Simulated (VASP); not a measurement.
# Mg12B25C24 (a cell with a defect) in VASP: single point with PBE0

Aim: the single point of Mg12B25C24 (a cell with a defect) with PBE0.

Everything below comes from runs of VASP 6.6.1. Logs are shortened: lines on timing, memory, paths and dates and some standing lists are left out, and cuts for length are marked.

## Step 1: The cell of the first run

The cell holds a defect, 61 atoms: a = 8.528 Å, b = 8.528 Å, c = 8.298 Å, α = 90.00°, β = 90.00°, γ = 65.56°.

## Step 2: Single point, PBE0, collinear spin

POSCAR reads:

```
Mg12B25C24
1.0
    4.6171364700      7.1705446600      0.0000000000
   -4.6171364700      7.1705446600      0.0000000000
    0.0000000000      0.0000000000      8.2977687400
Mg B C
12 25 24
Direct
   -0.0025172073      0.4966544599      0.1666707585
    0.4952211390      0.0113804706      0.1695856918
    0.0401760079     -0.0393887314     -0.0063453079
    0.4907415132      0.5185260628     -0.0032006116
    0.0046301754      0.4882420359      0.5002474296
    0.4978699637      0.0055155507      0.5024992162
    0.0081109504     -0.0177959524      0.3419155540
    0.4957788790      0.5115600130      0.3383349108
    0.0039215920      0.4875230161      0.8345693425
    0.4950266939      0.0123527219      0.8325853126
   -0.0010067556     -0.0027673659      0.6659472406
    0.5003016882      0.5053161352      0.6665568682
    0.3194677133      0.4226055548      0.1681953755
    0.8159722771      0.9175161561      0.1745433264
    0.1780905647      0.0759031474      0.1669164535
    0.6873930875      0.5850253721      0.1662681441
    0.4203374994      0.8193004144      0.0007220024
    0.8927908579      0.3049639185     -0.0064376700
    0.0814496229      0.6803091196      0.0027804967
    0.5891297382      0.2036749743     -0.0057046280
    0.3146195582      0.4146753717      0.5020686751
    0.8080243330      0.9101762496      0.5058404570
    0.1842076736      0.0846684573      0.5004479102
    0.6910566170      0.5849485806      0.5005873569
    0.4184811254      0.8172118613      0.3331275399
    0.9011392547      0.3062411574      0.3368958167
    0.0813486444      0.6806393618      0.3357128971
    0.5930809674      0.1888469958      0.3402073279
    0.3123055619      0.4169693076      0.8328433783
    0.8188098300      0.9223674461      0.8373782955
    0.1845170044      0.0888987857      0.8318699432
    0.6904834178      0.5870758422      0.8328513144
    0.4201030197      0.8176354497      0.6665794098
    0.9125317418      0.3095823017      0.6660714734
    0.0791309408      0.6819864226      0.6680794585
    0.5864335172      0.1907550776      0.6685287427
    0.7693830329      0.1831135244      0.1085532260
   -0.0481686709      0.2024522336      0.1663130024
    0.4978723093      0.7318610988      0.1667859007
    0.5329182242      0.2842656004      0.1704558785
    1.0042653344      0.7695577665      0.1693402019
    0.2289925273      0.4901683288      0.0025473722
    0.7403210146      0.0146768818      0.0072462096
    0.2726687092      1.0138232308      0.0013738580
    0.7743350764      0.5064019229      0.0000623028
   -0.0110584898      0.2189899677      0.4997141199
    0.4963091122      0.7292861268      0.4999266606
    0.5098709450      0.2793624046      0.5019249525
    1.0020989865      0.7701345432      0.5021678486
    0.2284584195      0.4895104897      0.3341076768
    0.7209462928     -0.0095419397      0.3396264639
    0.2686919074      1.0086540951      0.3323876496
    0.7755631110      0.5024850110      0.3330644983
   -0.0113206001      0.2182558314      0.8331208721
    0.4983890345      0.7324715604      0.8339572941
    0.5057212828      0.2840023607      0.8318441881
    1.0030417048      0.7690639406      0.8354791480
    0.2219193664      0.4900583529      0.6670418375
    0.7227685408     -0.0042480304      0.6728202249
    0.2763122150      1.0118770829      0.6663102409
    0.7763982113      0.5044113795      0.6667171480
```

INCAR.step1 reads:

```
SYSTEM = Mg12B25C24
PREC = Accurate
ENCUT = 520
EDIFF = 1E-5
ISMEAR = -1
SIGMA = 0.01
LREAL = Auto
LASPH = .True.
NELM = 150
ALGO = Normal
ISIF = 2
LWAVE = .True.
LCHARG = .False.
ISPIN = 2
MAGMOM = 0 0 0 0 0 0 0 0 0 0 0 0 0.03 0.01 0.05 0.01 0 0 0 0 0 0 0.01 0 0.02 0.01 0.02 0.01 0.01 0.01 0.01 0.01 0.03 0.01 0.03 0.01 0.02 0 -0.01 0 -0.01 -0.01 0 -0.01 0 0 -0.01 0 -0.01 -0.01 0 -0.01 0 0 -0.01 0 0 -0.01 0 -0.01 0
LORBIT = 11
NUPDOWN = 1.0
GGA = PE
NELECT = 193.0
NBANDS = 138
LUSENCCL = .False.
```

INCAR.step2 reads:

```
SYSTEM = Mg12B25C24
PREC = Accurate
ENCUT = 520
EDIFF = 1E-7
ISMEAR = -1
SIGMA = 0.01
LREAL = Auto
LASPH = .True.
NELM = 150
ALGO = Normal
ISIF = 2
LWAVE = .False.
LCHARG = .False.
ISPIN = 2
MAGMOM = 0 0 0 0 0 0 0 0 0 0 0 0 0.03 0.01 0.05 0.01 0 0 0 0 0 0 0.01 0 0.02 0.01 0.02 0.01 0.01 0.01 0.01 0.01 0.03 0.01 0.03 0.01 0.02 0 -0.01 0 -0.01 -0.01 0 -0.01 0 0 -0.01 0 -0.01 -0.01 0 -0.01 0 0 -0.01 0 0 -0.01 0 -0.01 0
LORBIT = 11
NUPDOWN = 1.0
GGA = PE
LHFCALC = .True.
AEXX = 0.25
PRECFOCK = Fast
ISTART = 1
NELECT = 193.0
NBANDS = 138
LUSENCCL = .False.
```

KPOINTS reads:

```
Automatic mesh
0
Gamma
  1 1 1
  0 0 0
```

Potentials or basis: VASP PAW PBE potentials, release 64 (Mg, B, C).

Run with:

```sh
> cat potpaw_PBE.64/Mg/POTCAR potpaw_PBE.64/B/POTCAR potpaw_PBE.64/C/POTCAR > POTCAR
> cp INCAR.step1 INCAR
> mpirun -np 1 vasp_gam > vasp.out
> cp INCAR.step2 INCAR
> mpirun -np 1 vasp_gam > vasp.out
```

OUTCAR:

```text
SYSTEM = Mg12B25C24
   PREC = Accurate
   ENCUT = 520
   EDIFF = 1E-7
   ISMEAR = -1
   LREAL = Auto
   LASPH = .True.
   NELM = 150
   ISIF = 2
   ISPIN = 2
   LORBIT = 11
   NUPDOWN = 1.0
   GGA = PE
   LHFCALC = .True.
   AEXX = 0.25
   PRECFOCK = Fast
   ISTART = 1
   NELECT = 193.0

 ion  position               nearest neighbor table
   1  0.997  0.497  0.167-  45 2.33  53 2.33  41 2.35  42 2.38  50 2.39  19 2.40  27 2.42  16 2.43
                            26 2.53  13 2.55  18 2.60  38 2.69   9 2.76   5 2.77
   2  0.495  0.011  0.170-  51 2.33  44 2.35  52 2.37  39 2.37  25 2.43  17 2.43  28 2.46  40 2.48
                            43 2.50  14 2.51  15 2.53  20 2.56   6 2.76  10 2.80
   3  0.040  0.961  0.994-  44 2.21  57 2.22  19 2.27  41 2.30  15 2.32  38 2.36  31 2.37  43 2.41
                            30 2.42  54 2.45  37 2.49  14 2.57  18 2.67  11 2.74   7 2.90
   4  0.491  0.519  0.997-  55 2.29  39 2.32  42 2.34  40 2.37  45 2.38  17 2.38  56 2.38  13 2.41
                            16 2.43  32 2.43  29 2.45  20 2.46  12 2.74   8 2.83
   5  0.005  0.488  0.500-  58 2.32  61 2.34  46 2.35  53 2.36  50 2.36  49 2.40  34 2.41  27 2.42
                            35 2.44  24 2.45  21 2.45  26 2.48   1 2.77   9 2.77
   6  0.498  0.006  0.502-  51 2.29  60 2.31  59 2.36  47 2.36  48 2.38  33 2.40  52 2.40  22 2.42
                            25 2.43  36 2.44  28 2.44  23 2.47  10 2.74   2 2.76
   7  0.008  0.982  0.342-  49 2.26  38 2.27  41 2.32  52 2.33  46 2.35  14 2.38  27 2.38  15 2.41
                            23 2.42  51 2.42  22 2.45  26 2.53  11 2.69  37 2.82   3 2.90
   8  0.496  0.512  0.338-  47 2.29  40 2.30  53 2.36  48 2.36  39 2.36  50 2.36  13 2.40  25 2.41
                            24 2.42  16 2.44  21 2.44  28 2.52  12 2.72   4 2.83
   9  0.004  0.488  0.835-  58 2.33  45 2.34  61 2.34  54 2.35  42 2.38  57 2.40  34 2.42  35 2.44
                            29 2.44  32 2.45  19 2.45  18 2.51   1 2.76   5 2.77
  10  0.495  0.012  0.833-  59 2.31  60 2.32  44 2.35  56 2.36  55 2.38  36 2.40  17 2.44  33 2.44
                            31 2.45  20 2.49  30 2.54  43 2.55   6 2.74   2 2.80
  11  0.999  0.997  0.666-  54 2.31  46 2.31  49 2.36  59 2.36  30 2.37  57 2.39  60 2.42  23 2.43
                            22 2.44  34 2.45  31 2.46  35 2.48   7 2.69   3 2.74
  12  0.500  0.505  0.667-  56 2.32  48 2.34  47 2.35  61 2.35  55 2.38  58 2.43  24 2.43  32 2.44
                            21 2.45  29 2.46  33 2.46  36 2.47   8 2.72   4 2.74
  13  0.319  0.423  0.168-  42 1.56  50 1.57  40 1.71   8 2.40   4 2.41   1 2.55
  14  0.816  0.918  0.175-  41 1.58  51 1.58  43 1.61   7 2.38   2 2.51   3 2.57
  15  0.178  0.076  0.167-  52 1.56  44 1.57  38 1.78   3 2.32   7 2.41   2 2.53
  16  0.687  0.585  0.166-  45 1.58  39 1.58  53 1.59   4 2.43   1 2.43   8 2.44
  17  0.420  0.819  0.001-  39 1.58  55 1.58  44 1.62   4 2.38   2 2.43  10 2.44
  18  0.893  0.305  0.994-  54 1.58  45 1.59  38 1.65  37 2.00   9 2.51   1 2.60   3 2.67
  19  0.081  0.680  0.003-  41 1.58  42 1.59  57 1.59   3 2.27   1 2.40   9 2.45
[... 28 lines left out ...]
  48  0.510  0.279  0.502-  28 1.56  36 1.58  21 1.59  12 2.34   8 2.36   6 2.38
  49  0.002  0.770  0.502-  35 1.58  27 1.59  22 1.59   7 2.26  11 2.36   5 2.40
[... 10 lines left out ...]
  60  0.276  0.012  0.666-  23 1.58  31 1.58  33 1.60   6 2.31  10 2.32  11 2.42
  61  0.776  0.504  0.667-  24 1.58  32 1.58  34 1.59   5 2.34   9 2.34  12 2.35

  LATTYP: Found a base centered orthorhombic cell.
 ALAT       =     9.2342729400
 B/A-ratio  =     1.5530285290
 C/A-ratio  =     0.8985838727

  Lattice vectors:

 A1 = (   4.6171364700,  -7.1705446600,   0.0000000000)
 A2 = (   4.6171364700,   7.1705446600,   0.0000000000)
 A3 = (   0.0000000000,   0.0000000000,   8.2977687400)

Analysis of symmetry for initial positions (statically):
=====================================================================
 Subroutine PRICEL returns:
 Original cell was already a primitive cell.

 Routine SETGRP: Setting up the symmetry group for a
 base centered orthorhombic supercell.

 Subroutine GETGRP returns: Found  1 space group operations
 (whereof  1 operations were pure point group operations)
 out of a pool of  8 trial point group operations.

The static configuration has the point symmetry C_1 .

Analysis of symmetry for dynamics (positions and initial velocities):
=====================================================================
 Subroutine PRICEL returns:
 Original cell was already a primitive cell.
[... 240 lines left out ...]
   LORBIT       =     11    0 simple, 1 ext, 2 COOP (PROOUT), +10 PAW based schemes
   GGA     = PE    functional components
   LHFCALC =     T    Hartree Fock is set to
   PRECFOCK=fast      Normal, Fast or Accurate (Low or Medium for compatibility)
   ENCUT4O =  -1.0   cutoff for four orbital integrals eV
   NKREDX  =     1    reduce k-point grid by
   NKREDY  =     1    reduce k-point grid by
   NKREDZ  =     1    reduce k-point grid by
   AEXX    =    0.2500 exact exchange contribution
   HFSCREEN=    0.0000 screening length (either q_TF or 0.3 A-1)
   HFSCREENC=   0.0000 screening length for correlation (either q_TF or 0.3 A-1)
   ENCUTFOCK=  -1.0 apply spherical cutoff to Coloumb kernel
   IVDW    =     0    specifies the selected vdW correction
   LEPSILON=     F    determine dielectric tensor
   LRPA    =     F    only Hartree local field effects (RPA)
 spin polarized calculation
  energy-cutoff  :      520.00
  volume of cell :      549.43
 maximum number of plane-waves:      7391
 NGX is ok and might be reduce to    64
  NGX = 32; NGY = 32; NGZ = 32

 number of electron     193.0000001 magnetization       1.0000000

 Free energy of the ion-electron system (eV)
  ---------------------------------------------------
  ext. energy  EPLUGINS =         0.00000000
  ---------------------------------------------------
  free energy    TOTEN  =      -499.78748618 eV

  energy without entropy =     -499.78748618  energy(sigma->0) =     -499.78748618

 E-fermi :   4.0581     XC(G=0):  -8.4899

 val. band max:        4.4184923702   @ k =   0.0000   0.0000   0.0000
 cond. band min:       6.1802224604   @ k =   0.0000   0.0000   0.0000
 fundamental gap:      1.7617300902
 Fermi energy:         4.6559465049

 spin component 1

 k-point     1 :       0.0000    0.0000    0.0000
  band No.  band energies     occupation
      1     -13.4280      1.00000
      2     -12.3503      1.00000
      3     -11.8543      1.00000
      4     -11.3734      1.00000
      5     -11.2765      1.00000
      6     -11.0931      1.00000
[... 100 lines left out ...]
    107       8.9300      0.00000
    108       9.0187      0.00000
 Fermi energy:         4.0580913133

 spin component 2

 k-point     1 :       0.0000    0.0000    0.0000
  band No.  band energies     occupation
      1     -13.3361      1.00000
      2     -12.3118      1.00000
      3     -11.8063      1.00000
      4     -11.3380      1.00000
      5     -11.2425      1.00000
      6     -11.0528      1.00000
[... 100 lines left out ...]
    107       8.9591      0.00000
    108       9.0972      0.00000
 [bands above 108 left out]

------------------------ aborting loop because EDIFF is reached ----------------------------------------

  FORCE on cell =-STRESS in cart. coord.  units (eV):
  Direction    XX          YY          ZZ          XY          YZ          ZX
  --------------------------------------------------------------------------------------
  -------------------------------------------------------------------------------------
  Total      -29.7633523    -20.9927246    -26.8818459     -6.7025682     -1.7149616      1.4183792
  in kB      -86.7913111    -61.2157552    -78.3887053    -19.5449986     -5.0009073      4.1360594
  external PRESSURE =     -75.4652572 kB  Pullay stress =       0.0000000 kB

 VOLUME and BASIS-vectors are now :
 -----------------------------------------------------------------------------
  energy-cutoff  :      520.00
  volume of cell :      549.43
      direct lattice vectors                 reciprocal lattice vectors
     4.617136470  7.170544660  0.000000000     0.108292229  0.069729710 -0.000000000
    -4.617136470  7.170544660  0.000000000    -0.108292229  0.069729710  0.000000000
     0.000000000  0.000000000  8.297768740     0.000000000 -0.000000000  0.120514325

 POSITION                                       TOTAL-FORCE (eV/Angst)
 -----------------------------------------------------------------------------------
      2.31239     10.71378      1.38300        -0.034886      0.005152     -0.005333
      2.23396      3.63261      1.40718         0.015774     -0.024100      0.021837
     -4.24978      7.17619      8.24512        -0.025600      0.015933     -0.009023
     -0.12829      7.23700      8.27121         0.015530      0.030012     -0.018866
     -2.23290      3.53416      4.15094        -0.005978     -0.013431      0.016000
      2.27327      3.60955      4.16962        -0.024891     -0.016521      0.007511
[... 53 lines left out ...]
      1.22093      2.06647      5.52889         0.123110      0.013156     -0.010324
      1.25580      9.18410      5.53226         0.138923      0.035851     -0.010993
 -----------------------------------------------------------------------------------
    total drift:                                0.010032     -0.011139     -0.006105

  FREE ENERGIE OF THE ION-ELECTRON SYSTEM (eV)
  ---------------------------------------------------
  free  energy   TOTEN  =      -499.7874861804 eV

  energy  without entropy=     -499.7874861804  energy(sigma->0) =     -499.78748618

 total charge

# of ion       s       p       d       tot
------------------------------------------
    1        0.156   0.167   0.052   0.375
    2        0.151   0.167   0.051   0.370
    3        0.165   0.195   0.068   0.428
    4        0.154   0.183   0.061   0.398
    5        0.152   0.181   0.057   0.390
    6        0.152   0.183   0.059   0.394
[... 53 lines left out ...]
   60        0.841   1.695   0.000   2.536
   61        0.842   1.704   0.000   2.547
--------------------------------------------------
tot         39.930  75.261   0.697 115.887

 magnetization (x)

# of ion       s       p       d       tot
------------------------------------------
    1       -0.001  -0.000   0.000  -0.001
    2       -0.001  -0.000   0.000  -0.001
    3       -0.000   0.001   0.001   0.001
    4       -0.000   0.000   0.001   0.002
    5       -0.000  -0.000   0.001   0.000
    6        0.001   0.001   0.001   0.003
[... 53 lines left out ...]
   60        0.000   0.007   0.000   0.007
   61        0.000   0.004   0.000   0.004
--------------------------------------------------
tot          0.029   0.500   0.007   0.536
```

Run time: 11 min. Hardware: 1 × NVIDIA H100 80GB with 1 thread of Intel Xeon Platinum 8481C at 2.70GHz (Sapphire Rapids), shared host; peak memory 1.5 GiB.

Results:

```yaml
Free_energy: -499.7875 eV
Largest_force: 0.221 eV/Å
Net_moment: 1.00 μB per cell
Site_moments: Mg -0.00, +0.00 (each value once); B +0.00, +0.01, +0.04, +0.02, +0.03, -0.00, +0.15 (each value once); C +0.02, +0.01, +0.00, -0.00, +0.04, +0.03 (each value once) μB
Valence_electrons_inside_the_program's_atomic_spheres: Mg 0.38, 0.37, 0.43, 0.40, 0.39, 0.41 (each value once); B 1.95, 2.02, 1.93, 2.03, 1.99, 2.04, 2.11, 2.01, 2.05, 1.72 (each value once); C 2.48, 2.55, 2.49, 2.54, 2.52, 2.57 (each value once)
```

Forces on the atoms (eV/Å):
```
Mg  -0.035  0.005 -0.005
Mg   0.016 -0.024  0.022
Mg  -0.026  0.016 -0.009
Mg   0.016  0.030 -0.019
Mg  -0.006 -0.013  0.016
Mg  -0.025 -0.017  0.008
Mg   0.006  0.014  0.012
Mg  -0.002  0.018  0.009
Mg   0.001 -0.030 -0.012
Mg  -0.019 -0.029 -0.035
Mg  -0.005  0.035 -0.011
Mg   0.004 -0.001  0.009
B   -0.072  0.002  0.006
B    0.083 -0.074 -0.010
B    0.077 -0.023  0.026
B   -0.088  0.012  0.036
B   -0.063  0.042  0.030
B   -0.077  0.202 -0.046
B    0.071 -0.027  0.017
B    0.067 -0.077 -0.031
B    0.082  0.016 -0.007
B    0.103  0.075  0.008
B   -0.118 -0.018  0.023
B   -0.108 -0.018  0.028
B   -0.084 -0.015 -0.017
B   -0.108  0.050  0.108
B    0.050  0.035 -0.052
B    0.062 -0.081  0.061
B    0.102  0.009 -0.029
B    0.101 -0.014 -0.094
B   -0.118 -0.025 -0.009
B   -0.094 -0.021  0.010
B   -0.125 -0.015  0.044
B   -0.091 -0.036  0.040
B    0.091  0.013 -0.014
B    0.038  0.038 -0.019
B    0.018  0.005 -0.032
C    0.000 -0.058 -0.022
C    0.106 -0.019 -0.014
C    0.055 -0.005 -0.006
C   -0.072  0.019  0.035
C   -0.122 -0.020  0.023
C   -0.136 -0.046  0.124
C    0.132  0.008  0.011
C    0.131 -0.036 -0.016
C    0.092 -0.017 -0.047
C    0.168 -0.001 -0.020
C   -0.074 -0.023  0.014
C   -0.130 -0.034  0.029
C   -0.078 -0.009 -0.034
C   -0.137  0.052 -0.071
C    0.088  0.048 -0.050
C    0.141  0.001 -0.060
C    0.116 -0.008 -0.043
C    0.109 -0.015 -0.024
C   -0.085  0.003  0.035
C   -0.121  0.055  0.014
C   -0.099  0.000  0.032
C   -0.069  0.000  0.050
C    0.123  0.013 -0.010
C    0.139  0.036 -0.011
```

Caveat: the k points lie up to 0.81 Å⁻¹ apart, too coarse for converged energies, forces and pressures; the cell carries a net charge on a neutralising background, which shifts energy and pressure; the cell is charged against a uniform background, so pressure and absolute levels hang on convention; the PAW data sets were made with another functional, which shifts forces and pressure a little; the total moment is fixed, so each spin has its own Fermi level and the state may be an excited one.
